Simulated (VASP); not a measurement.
# MnRh (Pm-3m) in VASP: further runs

One crystal, MnRh, is run at these levels: PBE; tasks: single point.

All numbers are computed with VASP 6.6.1; they aren't measurements. Logs are shortened: lines on timing, memory, paths and dates and some standing lists are left out, and cuts for length are marked.

## Step 1: The structure

Symmetry: Pm-3m, No. 221, cubic system. The conventional cell has a = 3.044 Å, b = 3.044 Å, c = 3.044 Å, α = 90.00°, β = 90.00°, γ = 90.00°. Rh (site symmetry m-3m) is surrounded by 8 Mn at 2.64 Å. Mn (site symmetry m-3m) has 8 Rh at 2.64 Å as nearest neighbours.

## Step 2: Single point, PBE, collinear spin, ferromagnetic start

INCAR

```
ADDGRID  = False        
ALGO     = Normal         # electronic algorithm
EDIFF    = 1E-6           # SCF threshold, eV
ENCUT    = 450            # plane-wave cutoff, eV
GGA      = PE             # functional
ISIF     = 2              # what is computed and relaxed
ISMEAR   = 0              # smearing method
ISPIN    = 2              # spin polarisation
LASPH    = True           # aspherical terms in the spheres
LCHARG   = False          # write CHGCAR
LMAXMIX  = 4              # l up to which the mixer works
LORBIT   = 11             # projections on sites
LREAL    = False          # projectors in reciprocal space
LWAVE    = False          # write WAVECAR
MAGMOM   = 0.6 4          # initial moments
NELM     = 100            # most SCF steps
PREC     = Accurate       # precision mode
SIGMA    = 0.4            # smearing width, eV
```

KPOINTS

```
k-points
0
Gamma
  11 11 11
```

POSCAR

```
MnRh
1.0
    3.0440000000      0.0000000000      0.0000000000
    0.0000000000      3.0440000000      0.0000000000
    0.0000000000      0.0000000000      3.0440000000
Rh Mn
1 1
Direct
    0.5000000000      0.5000000000      0.5000000000
    0.0000000000      0.0000000000      0.0000000000
```

Potentials or basis: VASP PAW PBE potentials, release 64 (Rh, Mn).

On the command line:

```bash
$ cat potpaw_PBE.64/Rh/POTCAR potpaw_PBE.64/Mn/POTCAR > POTCAR
$ mpirun -np 1 vasp_std > vasp.out
```

OUTCAR:

```text
EDIFF = 1E-6
   ENCUT = 450
   GGA = PE
   ISIF = 2
   ISMEAR = 0
   ISPIN = 2
   LASPH = True
   LORBIT = 11
   LREAL = False
   NELM = 100
   PREC = Accurate

 Found     56 irreducible k-points:

 Following reciprocal coordinates:
            Coordinates               Weight
  0.000000  0.000000  0.000000      1.000000
  0.090909  0.000000  0.000000      6.000000
  0.181818  0.000000  0.000000      6.000000
  0.272727  0.000000  0.000000      6.000000
  0.363636  0.000000  0.000000      6.000000
  0.454545  0.000000  0.000000      6.000000
   k-points           NKPTS =     56   k-points in BZ     NKDIM =     56   number of bands    NBANDS=     14
   number of dos      NEDOS =    301   number of ions     NIONS =      2
   total plane-waves  NPLWV =  13824
   dimension x,y,z NGX =    24 NGY =   24 NGZ =   24
   dimension x,y,z NGXF=    48 NGYF=   48 NGZF=   48
   ions per type =               1   1
   NGX,Y,Z   is equivalent  to a cutoff of  13.11, 13.11, 13.11 a.u.
   NGXF,Y,Z  is equivalent  to a cutoff of  26.21, 26.21, 26.21 a.u.
 SYSTEM =  unknown system
   PREC   = accura    normal or accurate (medium, high low for compatibility)
   ISTART =      0    job   : 0-new  1-cont  2-samecut
   ICHARG =      2    charge: 1-file 2-atom 10-const
   ISPIN  =      2    spin polarized calculation?
   LNONCOLLINEAR =      F non collinear calculations
   LSORBIT =      F    spin-orbit coupling
   LASPH  =      T    aspherical Exc in radial PAW
   ENCUT  =  450.0 eV  33.07 Ry    5.75 a.u.   5.27  5.27  5.27*2*pi/ulx,y,z
   NELM   =    100;   NELMIN=  2; NELMDL= -5     # of ELM steps
   EDIFF  = 0.1E-05   stopping-criterion for ELM
   LREAL  =      F    real-space projection
   EDIFFG = 0.1E-04   stopping-criterion for IOM
   NSW    =      0    number of steps for IOM
   IBRION =     -1    ionic relax: 0-MD 1-quasi-New 2-CG
   NFREE  =      0    steps in history (QN), initial steepest desc. (CG)
   ISIF   =      2    stress and relaxation
   ISYM   =      2    0-nonsym 1-usesym 2-fastsym
   POTIM  = 0.5000    time-step for ionic-motion
   TEBEG  =    0.0;   TEEND  =   0.0 temperature during run
   PSTRESS=    0.0 pullay stress
   NELECT =      16.0000    total number of electrons
   NUPDOWN=      -1.0000    fix difference up-down
   EMIN   =  10.00;   EMAX   =-10.00  energy-range for DOS
   EFERMI =   0.00;   METHOD = LEGACY
   ISMEAR =     0;   SIGMA  =   0.40  broadening in eV -4-tet -1-fermi 0-gaus
   EFERMI_NEDOS =   21; number of points for ismear=-14 and -15
   IALGO  =     38    algorithm
   IMIX   =      4    mixing-type and parameters
     AMIX     =   0.40;   BMIX     =  1.00
     AMIX_MAG =   1.60;   BMIX_MAG =  1.00
  volume/ion in A,a.u.               =      14.10        95.17
  Fermi-wavevector in a.u.,A,eV,Ry     =   1.355200  2.560957 24.988025  1.836568
  Thomas-Fermi vector in A             =   2.482308
   LORBIT       =     11    0 simple, 1 ext, 2 COOP (PROOUT), +10 PAW based schemes
   GGA     = PE    functional components
   LHFCALC =     F    Hartree Fock is set to
   AEXX    =    0.0000 exact exchange contribution
   IVDW    =     0    specifies the selected vdW correction
   LEPSILON=     F    determine dielectric tensor
[... 34 lines left out ...]
      4       5.4475      1.00000
      5       5.4475      1.00000
      6       5.4475      1.00000
      7       6.9623      0.99997
      8       6.9623      0.99997
      9       8.3350      0.20536
     10       8.3350      0.20536
     11       8.3350      0.20536
     12      16.6864      0.00000
     13      16.6864      0.00000
     14      16.6864      0.00000
[... 71 lines left out ...]
      1       3.1966      1.00000
      2       3.8721      1.00000
      3       4.4549      1.00000
      4       5.1552      1.00000
      5       5.8103      1.00000
      6       5.8103      1.00000
      7       6.1347      1.00000
      8       6.1347      1.00000
      9       6.4706      1.00000
     10       7.1724      0.99949
     11       7.7699      0.88003
     12       9.3030      0.00001
     13      22.2703      0.00000
     14      22.9222      0.00000

 [... further k-points ...]

 spin component 2

 k-point     1 :       0.0000    0.0000    0.0000
  band No.  band energies     occupation
      1       0.7055      1.00000
      2       3.9071      1.00000
      3       3.9071      1.00000
      4       6.6582      1.00000
      5       6.6583      1.00000
      6       6.6583      1.00000
      7       9.7320      0.00000
      8       9.7320      0.00000
      9      10.6519      0.00000
     10      10.6520      0.00000
     11      10.6520      0.00000
     12      17.1990      0.00000
     13      17.1990      0.00000
     14      17.1990      0.00000
[... 71 lines left out ...]
      1       3.5365      1.00000
      2       4.9551      1.00000
      3       5.0165      1.00000
      4       6.1960      1.00000
      5       6.1961      1.00000
      6       7.3219      0.99710
      7       8.1758      0.39745
      8       8.9668      0.00112
      9       8.9668      0.00112
     10       9.7126      0.00000
     11       9.7995      0.00000
     12      11.2040      0.00000
     13      23.5217      0.00000
     14      23.6794      0.00000

 [... further k-points ...]

------------------------ aborting loop because EDIFF is reached ----------------------------------------

  FORCE on cell =-STRESS in cart. coord.  units (eV):
  Direction    XX          YY          ZZ          XY          YZ          ZX
  --------------------------------------------------------------------------------------
  -------------------------------------------------------------------------------------
  Total       -0.3566279     -0.3566279     -0.3566279     -0.0000000     -0.0000000      0.0000000
  in kB      -20.2577867    -20.2577867    -20.2577867     -0.0000000     -0.0000000      0.0000000
  external PRESSURE =     -20.2577867 kB  Pullay stress =       0.0000000 kB

 VOLUME and BASIS-vectors are now :
 -----------------------------------------------------------------------------
  energy-cutoff  :      450.00
  volume of cell :       28.21
      direct lattice vectors                 reciprocal lattice vectors
     3.044000000  0.000000000  0.000000000     0.328515112  0.000000000  0.000000000
     0.000000000  3.044000000  0.000000000     0.000000000  0.328515112  0.000000000
     0.000000000  0.000000000  3.044000000     0.000000000  0.000000000  0.328515112

 POSITION                                       TOTAL-FORCE (eV/Angst)
 -----------------------------------------------------------------------------------
      1.52200      1.52200      1.52200         0.000000      0.000000      0.000000
      0.00000      0.00000      0.00000         0.000000      0.000000      0.000000
 -----------------------------------------------------------------------------------
    total drift:                                0.000000     -0.000000     -0.000000

  FREE ENERGIE OF THE ION-ELECTRON SYSTEM (eV)
  ---------------------------------------------------
  free  energy   TOTEN  =       -16.6431364138 eV

  energy  without entropy=      -16.5113554713  energy(sigma->0) =      -16.57724594

 total charge

# of ion       s       p       d       tot
------------------------------------------
    1        0.478   0.500   7.439   8.416
    2        0.349   0.334   4.918   5.602
--------------------------------------------------
tot          0.827   0.834  12.357  14.018

 magnetization (x)

# of ion       s       p       d       tot
------------------------------------------
    1       -0.023  -0.019   0.508   0.466
    2        0.023   0.013   3.462   3.498
--------------------------------------------------
tot         -0.000  -0.007   3.971   3.963
```

OSZICAR:

```text
N       E                     dE             d eps       ncg     rms          rms(c)
DAV:   1     0.741379200138E+02    0.74138E+02   -0.68467E+03  3288   0.111E+03
DAV:   2    -0.155808098517E+02   -0.89719E+02   -0.79486E+02  3190   0.233E+02
DAV:   3    -0.183453392265E+02   -0.27645E+01   -0.26657E+01  3880   0.518E+01
DAV:   4    -0.183881248049E+02   -0.42786E-01   -0.42751E-01  3652   0.518E+00
DAV:   5    -0.183898676422E+02   -0.17428E-02   -0.17428E-02  4622   0.115E+00    0.153E+01
DAV:   6    -0.259872512226E+02   -0.75974E+01   -0.46547E+01  3690   0.124E+02    0.423E+01
DAV:   7    -0.164188378112E+02    0.95684E+01   -0.21067E+01  4480   0.108E+02    0.746E+00
DAV:   8    -0.166136101447E+02   -0.19477E+00   -0.80489E-01  3922   0.146E+01    0.353E+00
DAV:   9    -0.166539520506E+02   -0.40342E-01   -0.63003E-02  4456   0.427E+00    0.208E+00
DAV:  10    -0.166451244170E+02    0.88276E-02   -0.13444E-02  4788   0.189E+00    0.923E-01
DAV:  11    -0.166429377654E+02    0.21867E-02   -0.35977E-03  4568   0.115E+00    0.255E-01
DAV:  12    -0.166431362149E+02   -0.19845E-03   -0.60286E-04  4046   0.512E-01    0.730E-02
DAV:  13    -0.166431410231E+02   -0.48083E-05   -0.79290E-05  4242   0.197E-01    0.382E-02
DAV:  14    -0.166431356489E+02    0.53742E-05   -0.84194E-06  3596   0.428E-02    0.238E-02
DAV:  15    -0.166431364138E+02   -0.76496E-06   -0.18086E-06  1864   0.326E-02
   1 F= -.16643136E+02 E0= -.16577246E+02  d E =-.131781E+00  mag=     4.0934
```

Wall time 21 s (1 thread of Intel Xeon Platinum 8488C (Sapphire Rapids), shared host); peak memory 0.16 GiB.

The run converged, but some of its settings lie outside the range that counts as converged, so its numbers aren't taken as properties of the crystal.

What came out:

```
Free energy                                           : -16.6431 eV
Pressure                                              : -2.0 GPa
Band gap on the k mesh                                : none (metal or under the smearing width)
Net moment                                            : 4.09 μB per cell
Site moments                                          : Rh +0.47; Mn +3.50 μB
Valence electrons inside the program's atomic spheres : Rh 8.42; Mn 5.60
```

## Step 3: Single point, PBE, collinear spin, ferromagnetic start

INCAR is that of step 2.

KPOINTS is that of step 2.

POSCAR

```
MnRh
1.0
    3.0440000000      0.0000000000      0.0000000000
    0.0000000000      3.0440000000      0.0000000000
    0.0000000000      0.0000000000      3.0440000000
Rh Mn
1 1
Direct
    0.5066550000      0.5293760000      0.4957500000
    0.0262590000      0.0024920000      0.0073970000
```

Potentials or basis: VASP PAW PBE potentials, release 64 (Rh, Mn).

On the command line:

```bash
$ cat potpaw_PBE.64/Rh/POTCAR potpaw_PBE.64/Mn/POTCAR > POTCAR
$ mpirun -np 1 vasp_std > vasp.out
```

Wall time 2.9 min (1 thread of Intel Xeon Platinum 8488C (Sapphire Rapids), shared host); peak memory 0.46 GiB.

The run converged, but some of its settings lie outside the range that counts as converged, so its numbers aren't taken as properties of the crystal.

What came out:

- Free energy: -16.6091 eV
- Pressure: -1.3 GPa
- Largest force: 0.639 eV/Å
- Band gap on the k mesh: none (metal or under the smearing width)
- Net moment: 4.09 μB per cell
- Site moments: Rh +0.47; Mn +3.49 μB
- Valence electrons inside the program's atomic spheres: Rh 8.42; Mn 5.61

## Step 4: Single point, PBE, collinear spin, ferromagnetic start

INCAR: that of step 3 with these lines changed.

```diff
@@ -17,2 +17,2 @@
 PREC     = Accurate       # precision mode
-SIGMA    = 0.4            # smearing width, eV
+SIGMA    = 0.2            # smearing width, eV
```

KPOINTS is that of step 3.

POSCAR

```
MnRh
1.0
    3.0440000000      0.0000000000      0.0000000000
    0.0000000000      3.0440000000      0.0000000000
    0.0000000000      0.0000000000      3.0440000000
Rh Mn
1 1
Direct
    0.5000000000      0.5000000000      0.5000000000
    0.0000000000      0.0000000000      0.0000000000
```

On the command line:

```bash
$ cat potpaw_PBE.64/Rh/POTCAR potpaw_PBE.64/Mn/POTCAR > POTCAR
$ mpirun -np 1 vasp_std > vasp.out
```

Run time: 21 s. Hardware: 1 thread of Intel Xeon Platinum 8488C (Sapphire Rapids), shared host; peak memory 0.16 GiB.

The run converged, but some of its settings lie outside the range that counts as converged, so its numbers aren't taken as properties of the crystal.

What came out:

```
Free energy                                           : -16.5919 eV
Pressure                                              : -2.5 GPa
Band gap on the k mesh                                : none (metal or under the smearing width)
Net moment                                            : 4.09 μB per cell
Site moments                                          : Rh +0.48; Mn +3.48 μB
Valence electrons inside the program's atomic spheres : Rh 8.42; Mn 5.60
```

## Step 5: Single point, PBE, collinear spin, ferromagnetic start

INCAR is that of step 4.

KPOINTS is that of step 4.

POSCAR

```
MnRh
1.0
    3.0440000000      0.0000000000      0.0000000000
    0.0000000000      3.0440000000      0.0000000000
    0.0000000000      0.0000000000      3.0440000000
Rh Mn
1 1
Direct
    0.5066550000      0.5293760000      0.4957500000
    0.0262590000      0.0024920000      0.0073970000
```

On the command line:

```bash
$ cat potpaw_PBE.64/Rh/POTCAR potpaw_PBE.64/Mn/POTCAR > POTCAR
$ mpirun -np 1 vasp_std > vasp.out
```

It took 3.1 min on 1 thread of Intel Xeon Platinum 8488C (Sapphire Rapids), shared host; peak memory 0.46 GiB.

These settings aren't checked as converged: the numbers below hold their error.

Results:

```
Free energy                                           : -16.5583 eV
Pressure                                              : -1.8 GPa
Largest force                                         : 0.630 eV/Å
Band gap on the k mesh                                : none (metal or under the smearing width)
Net moment                                            : 4.08 μB per cell
Site moments                                          : Rh +0.48; Mn +3.47 μB
Valence electrons inside the program's atomic spheres : Rh 8.42; Mn 5.61
```

## Step 6: The reference run

An earlier run on the cell as given: functional PBE; potentials or basis VASP PAW PBE potentials, release 64 (Rh_pv, Mn_pv); cutoff 520 eV; k mesh 9 × 9 × 9; occupations fermi-dirac, width 0.05 eV; collinear spin, ferromagnetic start; starting moments [0.6, 4.0] μB.

* Pressure: -1.9 GPa
* Band gap on the k mesh: none (metal or under the smearing width)
* Net moment: 4.09 μB per cell
* Site moments: Rh +0.50; Mn +3.50 μB
* Valence electrons inside the program's atomic spheres: Rh 13.80; Mn 11.55
